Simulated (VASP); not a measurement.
# Ti3Sn (P6_3/mmc) in VASP: a series of runs

The runs below take Ti3Sn through single point, relaxation of shape and atoms at fixed volume, with PBEsol.

Program: VASP 6.6.1. These are calculated values, not measurements. Logs are shortened: lines on timing, memory, paths and dates and some standing lists are left out, and cuts for length are marked.

## (1) The cell of the first run

It takes space group P6_3/mmc (No. 194, hexagonal). Conventional cell: a = 6.035 Å, b = 6.035 Å, c = 4.840 Å, α = 90.00°, β = 90.00°, γ = 120.00°. Ti (site symmetry mm2) has 8 Ti at 2.96 to 3.08 Å and 4 Sn at 3.00 to 3.02 Å within 3.9 Å. Within 4.0 Å of Sn (site symmetry -6m2) lie 12 Ti at 3.00 to 3.02 Å.

## (2) Single point, PBEsol (19.08 Å³/atom)

Contents of INCAR:

```
SYSTEM = Ti3Sn
PREC = Accurate
ENCUT = 500
EDIFF = 1E-6
ISMEAR = 0
SIGMA = 0.1
LREAL = .False.
LASPH = .True.
NELM = 120
ALGO = Normal
ISIF = 2
LWAVE = .False.
LCHARG = .False.
GGA = PS
NBANDS = 60
GGA_COMPAT = .False.
```

Contents of KPOINTS:

```
Automatic mesh
0
Gamma
  6 6 8
  0 0 0
```

Contents of POSCAR:

```
Ti3Sn
1.0
    6.0350901141      0.0000000000      0.0000000000
   -3.0175450570      5.2265413529      0.0000000000
    0.0000000000      0.0000000000      4.8404016368
Ti Sn
6 2
Direct
    0.1632683297      0.3265366594      0.7500000000
    0.6734633406      0.8367316703      0.7500000000
    0.1632683297      0.8367316703      0.7500000000
    0.8367316703      0.6734633406      0.2500000000
    0.3265366594      0.1632683297      0.2500000000
    0.8367316703      0.1632683297      0.2500000000
    0.6666666667      0.3333333333      0.7500000000
    0.3333333333      0.6666666667      0.2500000000
```

Potentials or basis: VASP PAW PBE potentials, release 64 (Ti_sv, Sn_d).

Command:

```sh
cat potpaw_PBE.64/Ti_sv/POTCAR potpaw_PBE.64/Sn_d/POTCAR > POTCAR
mpirun -np 1 vasp_std > vasp.out
```

OUTCAR:

```text
SYSTEM = Ti3Sn
   PREC = Accurate
   ENCUT = 500
   EDIFF = 1E-6
   ISMEAR = 0
   LREAL = .False.
   LASPH = .True.
   NELM = 120
   ISIF = 2
   GGA = PS

 ion  position               nearest neighbor table
   1  0.163  0.327  0.750-   8 3.00   8 3.00   7 3.02   7 3.02
   2  0.673  0.837  0.750-   8 3.00   8 3.00   7 3.02   7 3.02
   3  0.163  0.837  0.750-   8 3.00   8 3.00   7 3.02   7 3.02
   4  0.837  0.673  0.250-   7 3.00   7 3.00   8 3.02   8 3.02
   5  0.327  0.163  0.250-   7 3.00   7 3.00   8 3.02   8 3.02
   6  0.837  0.163  0.250-   7 3.00   7 3.00   8 3.02   8 3.02
   7  0.667  0.333  0.750-   6 3.00   6 3.00   4 3.00   4 3.00   5 3.00   5 3.00   2 3.02   1 3.02
                             3 3.02   3 3.02   2 3.02   1 3.02
   8  0.333  0.667  0.250-   3 3.00   3 3.00   1 3.00   1 3.00   2 3.00   2 3.00   5 3.02   4 3.02
                             6 3.02   6 3.02   5 3.02   4 3.02

  LATTYP: Found a hexagonal cell.
 ALAT       =     6.0350901141
 C/A-ratio  =     0.8020429762

  Lattice vectors:

 A1 = (   6.0350901141,   0.0000000000,   0.0000000000)
 A2 = (  -3.0175450570,   5.2265413529,   0.0000000000)
 A3 = (   0.0000000000,   0.0000000000,   4.8404016368)

Analysis of symmetry for initial positions (statically):
=====================================================================
 Subroutine PRICEL returns:
 Original cell was already a primitive cell.

 Routine SETGRP: Setting up the symmetry group for a
 hexagonal supercell.

 Subroutine GETGRP returns: Found 24 space group operations
 (whereof 12 operations were pure point group operations)
 out of a pool of 24 trial point group operations.

The static configuration has the point symmetry D_3d.
 The point group associated with its full space group is D_6h.

Analysis of symmetry for dynamics (positions and initial velocities):
=====================================================================
 Subroutine PRICEL returns:
 Original cell was already a primitive cell.

 Routine SETGRP: Setting up the symmetry group for a
 hexagonal supercell.

 Subroutine GETGRP returns: Found 24 space group operations
 (whereof 12 operations were pure point group operations)
 out of a pool of 24 trial point group operations.

The dynamic configuration has the point symmetry D_3d.
 The point group associated with its full space group is D_6h.

 Subroutine INISYM returns: Found 24 space group operations
 (whereof 12 operations are pure point group operations),
[... 108 lines left out ...]
   EDIFF  = 0.1E-05   stopping-criterion for ELM
   LREAL  =      F    real-space projection
   EDIFFG = 0.1E-04   stopping-criterion for IOM
   NSW    =      0    number of steps for IOM
   IBRION =     -1    ionic relax: 0-MD 1-quasi-New 2-CG
   NFREE  =      0    steps in history (QN), initial steepest desc. (CG)
   ISIF   =      2    stress and relaxation
   ISYM   =      2    0-nonsym 1-usesym 2-fastsym
   POTIM  = 0.5000    time-step for ionic-motion
   TEBEG  =    0.0;   TEEND  =   0.0 temperature during run
   PSTRESS=    0.0 pullay stress
   NELECT =     100.0000    total number of electrons
   NUPDOWN=      -1.0000    fix difference up-down
   EMIN   =  10.00;   EMAX   =-10.00  energy-range for DOS
   EFERMI =   0.00;   METHOD = LEGACY
   ISMEAR =     0;   SIGMA  =   0.10  broadening in eV -4-tet -1-fermi 0-gaus
   EFERMI_NEDOS =   21; number of points for ismear=-14 and -15
   IALGO  =     38    algorithm
   IMIX   =      4    mixing-type and parameters
     AMIX     =   0.40;   BMIX     =  1.00
     AMIX_MAG =   1.60;   BMIX_MAG =  1.00
  volume/ion in A,a.u.               =      19.08       128.79
  Fermi-wavevector in a.u.,A,eV,Ry     =   1.421723  2.686667 27.501405  2.021296
  Thomas-Fermi vector in A             =   2.542502
   LORBIT       =      0    0 simple, 1 ext, 2 COOP (PROOUT), +10 PAW based schemes
   GGA     = PS    functional components
   LHFCALC =     F    Hartree Fock is set to
   AEXX    =    0.0000 exact exchange contribution
   IVDW    =     0    specifies the selected vdW correction
   LEPSILON=     F    determine dielectric tensor
   LRPA    =     F    only Hartree local field effects (RPA)
 non-spin polarized calculation
 Gauss-broadening in eV      SIGMA  =   0.10
  energy-cutoff  :      500.00
  volume of cell :      152.68
 maximum number of plane-waves:      3906
 NGX is ok and might be reduce to    48
   NGX = 21   NGY = 21   NGZ = 17

 number of electron     100.0000008 magnetization

 Free energy of the ion-electron system (eV)
  ---------------------------------------------------
  ext. energy  EPLUGINS =         0.00000000
  ---------------------------------------------------
  free energy    TOTEN  =       -60.88199833 eV

  energy without entropy =      -60.83094005  energy(sigma->0) =      -60.85646919

 E-fermi :   8.5877     XC(G=0): -11.4596

 val. band max:        8.5807029739   @ k =   0.1667   0.1667   0.2500
 cond. band min:       8.5883432344   @ k =   0.1667   0.1667   0.3750
 fundamental gap:      0.0076402606
 Fermi energy:         8.5877488696

 k-point     1 :       0.0000    0.0000    0.0000
  band No.  band energies     occupation
      1     -48.1520      2.00000
      2     -48.0944      2.00000
      3     -48.0944      2.00000
      4     -48.0853      2.00000
      5     -48.0620      2.00000
      6     -48.0620      2.00000
[... 1501 lines left out ...]
     59      10.1125      0.00000
     60      10.1501      0.00000

 [... further k-points ...]
[... 5 lines left out ...]
  --------------------------------------------------------------------------------------
  -------------------------------------------------------------------------------------
  Total       -9.4122999     -9.4122999     -9.4210675     -0.0000000      0.0000000      0.0000000
  in kB      -98.7703943    -98.7703943    -98.8624000     -0.0000000      0.0000000      0.0000000
  external PRESSURE =     -98.8010629 kB  Pullay stress =       0.0000000 kB

 VOLUME and BASIS-vectors are now :
 -----------------------------------------------------------------------------
  energy-cutoff  :      500.00
  volume of cell :      152.68
      direct lattice vectors                 reciprocal lattice vectors
     6.035090114  0.000000000  0.000000000     0.165697609  0.095665559  0.000000000
    -3.017545057  5.226541353  0.000000000     0.000000000  0.191331118  0.000000000
     0.000000000  0.000000000  4.840401637     0.000000000  0.000000000  0.206594426

 POSITION                                       TOTAL-FORCE (eV/Angst)
 -----------------------------------------------------------------------------------
      0.00000      1.70666      3.63030         0.000000      0.001666      0.000000
      1.53954      4.37321      3.63030        -0.001442     -0.000833     -0.000000
     -1.53954      4.37321      3.63030         0.001442     -0.000833      0.000000
      3.01755      3.51988      1.21010        -0.000000     -0.001666     -0.000000
      1.47801      0.85333      1.21010         0.001442      0.000833     -0.000000
      4.55708      0.85333      1.21010        -0.001442      0.000833      0.000000
      3.01755      1.74218      3.63030         0.000000      0.000000     -0.000000
     -0.00000      3.48436      1.21010         0.000000      0.000000     -0.000000
 -----------------------------------------------------------------------------------
    total drift:                                0.000000     -0.000000      0.000000

  FREE ENERGIE OF THE ION-ELECTRON SYSTEM (eV)
  ---------------------------------------------------
  free  energy   TOTEN  =       -60.8819983326 eV

  energy  without entropy=      -60.8309400541  energy(sigma->0) =      -60.85646919
```

Run time: 6.8 min. Hardware: 1 thread of Intel Xeon Platinum 8259CL at 2.50GHz (Skylake/Cascade Lake), shared host; peak memory 0.4 GiB.

Results:

* Free energy: -60.8820 eV
* Pressure: -9.9 GPa
* Band gap on the k mesh: zero (bands 50 and 51 overlap by 0.43 eV)

Levels at points of the mesh, in eV from the Fermi level:
| k point | band 47 | band 48 | band 49 | band 50 | band 51 | band 52 | band 53 | band 54 |
| --- | --- | --- | --- | --- | --- | --- | --- | --- |
| (0.00, 0.00, 0.00) | -0.95 | -0.88 | -0.88 | -0.54 | 0.34 | 0.41 | 0.41 | 0.43 |
| (0.50, 0.00, 0.00) | -0.64 | -0.56 | -0.53 | 0.29 | 0.31 | 0.31 | 0.38 | 0.57 |
| (0.00, 0.00, 0.50) | -1.03 | -1.03 | -0.36 | -0.36 | -0.14 | -0.14 | -0.14 | -0.14 |
| (0.50, 0.00, 0.50) | -0.51 | -0.51 | -0.25 | -0.25 | 0.03 | 0.03 | 0.32 | 0.32 |

Caveat: the cell stands under tension; the PAW data sets were made with another functional, which shifts forces and pressure a little; spin-orbit coupling is left out, which moves the levels of the heavy elements.

## (3) Relaxation of shape and atoms at fixed volume, PBEsol (15.27 Å³/atom)

This run uses another cell than the first one, of 15.27 Å³/atom.

Contents of INCAR:

```
SYSTEM = Ti3Sn
PREC = Accurate ; ENCUT = 500
EDIFF = 1E-7 ; ISMEAR = 0
SIGMA = 0.1 ; LREAL = .False.
LASPH = .True. ; NELM = 120
ALGO = Normal ; ISIF = 4
LWAVE = .False. ; LCHARG = .False.
GGA = PS ; IBRION = 2
NSW = 50 ; EDIFFG = -0.01
GGA_COMPAT = .False. ; NELMIN = 4
```

Contents of KPOINTS:

```
regular mesh
0
Gamma
  6 6 8
  0 0 0
```

Contents of POSCAR:

```
Ti3Sn
1.0
    5.5905789392      0.0000000000      0.0000000000
   -2.7952894696      4.8415833832      0.0000000000
    0.0000000000      0.0000000000      4.5125843862
Ti Sn
6 2
Direct
    0.1644362967      0.3288725934      0.7500000000
    0.6711274066      0.8355637033      0.7500000000
    0.1644362967      0.8355637033      0.7500000000
    0.8355637033      0.6711274066      0.2500000000
    0.3288725934      0.1644362967      0.2500000000
    0.8355637033      0.1644362967      0.2500000000
    0.6666666667      0.3333333333      0.7500000000
    0.3333333333      0.6666666667      0.2500000000
```

Potentials or basis: VASP PAW PBE potentials, release 64 (Ti_sv, Sn_d).

Command:

```sh
cat potpaw_PBE.64/Ti_sv/POTCAR potpaw_PBE.64/Sn_d/POTCAR > POTCAR
mpirun -np 1 vasp_std > vasp.out
```

It took 7.4 min on 1 thread of Intel Xeon Platinum 8259CL at 2.50GHz (Skylake/Cascade Lake), shared host; peak memory 0.36 GiB.

It converged, with:

* Free energy: -60.3694 eV
* Energy gained by relaxing: 0.0 meV/atom
* Ionic steps: 2
* Pressure after relaxing: 20.6 GPa
* Band gap on the k mesh: zero (bands 50 and 51 overlap by 0.51 eV)

Step by step:
```tsv
step	energy change (eV)	largest force (eV/Å)	pressure (GPa)	volume (Å³)
1	0.0000	0.0234	20.65	122.14
2	-0.0003	0.0013	20.63	122.14
```

Final structure:
```xyz
8
Lattice="5.5871 0.0000 0.0000 -2.7935 4.8386 0.0000 0.0000 0.0000 4.5182" Properties=species:S:1:pos:R:3 pbc="T T T"
Ti    0.0000    1.5901    3.3887
Ti    1.4164    4.0435    3.3887
Ti   -1.4164    4.0435    3.3887
Ti    2.7935    3.2484    1.1296
Ti    1.3771    0.7951    1.1296
Ti    4.2100    0.7951    1.1296
Sn    2.7935    1.6129    3.3887
Sn    0.0000    3.2257    1.1296
```

Levels at points of the mesh, in eV from the Fermi level:
```
           k point  band 46  band 47  band 48  band 49  band 50  band 51  band 52  band 53  band 54  band 55
(0.00, 0.00, 0.00)    -1.44    -1.21    -1.21    -0.88    -0.37     0.43     0.51     0.51     0.57     0.57
(0.50, 0.00, 0.00)    -1.05    -0.81    -0.68    -0.57     0.31     0.37     0.38     0.55     0.80     1.22
(0.00, 0.00, 0.50)    -1.20    -1.01    -1.01    -0.57    -0.57    -0.20    -0.20    -0.20    -0.20     1.77
(0.50, 0.00, 0.50)    -0.73    -0.68    -0.68    -0.35    -0.35     0.09     0.09     0.42     0.42     1.54
```

Caveat: the PAW data sets were made with another functional, which shifts forces and pressure a little; spin-orbit coupling is left out, which moves the levels of the heavy elements.

## (4) Relaxation of shape and atoms at fixed volume, PBEsol (19.08 Å³/atom)

Contents of INCAR:

```
  ALGO = Normal
  EDIFF = 1E-7
  EDIFFG = -0.01
  ENCUT = 500
  GGA = PS
  GGA_COMPAT = F
  IBRION = 2
  ISIF = 4
  ISMEAR = 0
  LASPH = T
  LCHARG = F
  LREAL = F
  LWAVE = F
  NELM = 120
  NELMIN = 4
  NSW = 50
  PREC = Accurate
  SIGMA = 0.1
```

Contents of KPOINTS:

```
k-points
0
Gamma
  6 6 8
```

Contents of POSCAR:

```
Ti3Sn
1.0
    6.0308136888      0.0000000000      0.0000000000
   -3.0154068444      5.2228378600      0.0000000000
    0.0000000000      0.0000000000      4.8472686886
Ti Sn
6 2
Direct
    0.1638607307      0.3277214613      0.7500000000
    0.6722785387      0.8361392693      0.7500000000
    0.1638607307      0.8361392693      0.7500000000
    0.8361392693      0.6722785387      0.2500000000
    0.3277214613      0.1638607307      0.2500000000
    0.8361392693      0.1638607307      0.2500000000
    0.6666666667      0.3333333333      0.7500000000
    0.3333333333      0.6666666667      0.2500000000
```

Command:

```sh
cat potpaw_PBE.64/Ti_sv/POTCAR potpaw_PBE.64/Sn_d/POTCAR > POTCAR
mpirun -np 1 vasp_std > vasp.out
```

Run time: 8.6 min. Hardware: 1 thread of AMD EPYC 9R45 (Zen 5), shared host; peak memory 0.39 GiB.

The run converged. Its results:

- Free energy: -60.8820 eV
- Energy gained by relaxing: 0.1 meV/atom
- Ionic steps: 3
- Pressure after relaxing: -9.9 GPa
- Largest force after relaxing: 0.006 eV/Å
- Band gap on the k mesh: zero (bands 50 and 51 overlap by 0.43 eV)

Forces on the atoms (eV/Å):
```
Ti   0.000 -0.006  0.000
Ti   0.005  0.003  0.000
Ti  -0.005  0.003  0.000
Ti   0.000  0.006  0.000
Ti  -0.005 -0.003  0.000
Ti   0.005 -0.003  0.000
Sn   0.000  0.000  0.000
Sn   0.000  0.000  0.000
```

Stress tensor (GPa, compression positive):
```
-9.94  0.00  0.00
 0.00 -9.94  0.00
 0.00  0.00 -9.84
```

The path:
| step | energy change (eV) | largest force (eV/Å) | pressure (GPa) | volume (Å³) |
| --- | --- | --- | --- | --- |
| 1 | 0.0000 | 0.0332 | -9.94 | 152.68 |
| 2 | -0.0004 | 0.0249 | -9.93 | 152.68 |
| 3 | -0.0007 | 0.0057 | -9.91 | 152.68 |

Final structure:
```cif
data_structure
_symmetry_space_group_name_H-M 'P 1'
_symmetry_Int_Tables_number 1
_cell_length_a 6.0367
_cell_length_b 6.0367
_cell_length_c 4.8379
_cell_angle_alpha 90.000
_cell_angle_beta 90.000
_cell_angle_gamma 120.000
_cell_volume 152.68
loop_
_atom_site_label
_atom_site_type_symbol
_atom_site_fract_x
_atom_site_fract_y
_atom_site_fract_z
_atom_site_occupancy
Ti1 Ti 0.16336 0.32672 0.75000 1
Ti2 Ti 0.67328 0.83664 0.75000 1
Ti3 Ti 0.16336 0.83664 0.75000 1
Ti4 Ti 0.83664 0.67328 0.25000 1
Ti5 Ti 0.32672 0.16336 0.25000 1
Ti6 Ti 0.83664 0.16336 0.25000 1
Sn1 Sn 0.66667 0.33333 0.75000 1
Sn2 Sn 0.33333 0.66667 0.25000 1
```

Levels at points of the mesh, in eV from the Fermi level:
```
           k point  band 47  band 48  band 49  band 50  band 51  band 52  band 53  band 54
(0.00, 0.00, 0.00)    -0.94    -0.88    -0.88    -0.54     0.34     0.41     0.41     0.43
(0.50, 0.00, 0.00)    -0.64    -0.57    -0.53     0.29     0.31     0.31     0.38     0.57
(0.00, 0.00, 0.50)    -1.03    -1.03    -0.36    -0.36    -0.14    -0.14    -0.14    -0.14
(0.50, 0.00, 0.50)    -0.51    -0.51    -0.25    -0.25     0.03     0.03     0.32     0.32
```

Caveat: the PAW data sets were made with another functional, which shifts forces and pressure a little; spin-orbit coupling is left out, which moves the levels of the heavy elements.

## (5) Overview

```tsv
task	cell	gap on the mesh (eV)	pressure (GPa)
single point	a = 6.035, b = 6.035, c = 4.840 Å, angles 90.0, 90.0, 120.0°, 8 atoms, atomic positions A	none	-9.9
relaxation of shape and atoms at fixed volume	relaxed from a = 5.591, b = 5.591, c = 4.513 Å, angles 90.0, 90.0, 120.0°, 8 atoms, atomic positions B	none	20.6
relaxation of shape and atoms at fixed volume	relaxed from a = 6.031, b = 6.031, c = 4.847 Å, angles 90.0, 90.0, 120.0°, 8 atoms, atomic positions C	none	-9.9
```

Alike in all rows: level PBEsol; potentials or basis VASP PAW PBE potentials, release 64 (Ti_sv, Sn_d); no spin polarisation; k mesh 6 × 6 × 8; cutoff (eV) 500; smearing gaussian 0.1 eV.

Caveats: the PAW data sets were made with another functional, which shifts forces and pressure a little; spin-orbit coupling is left out, which moves the levels of the heavy elements; the cell stands under tension (at least some runs).

Absolute energies hang on the potentials; compare differences alone.
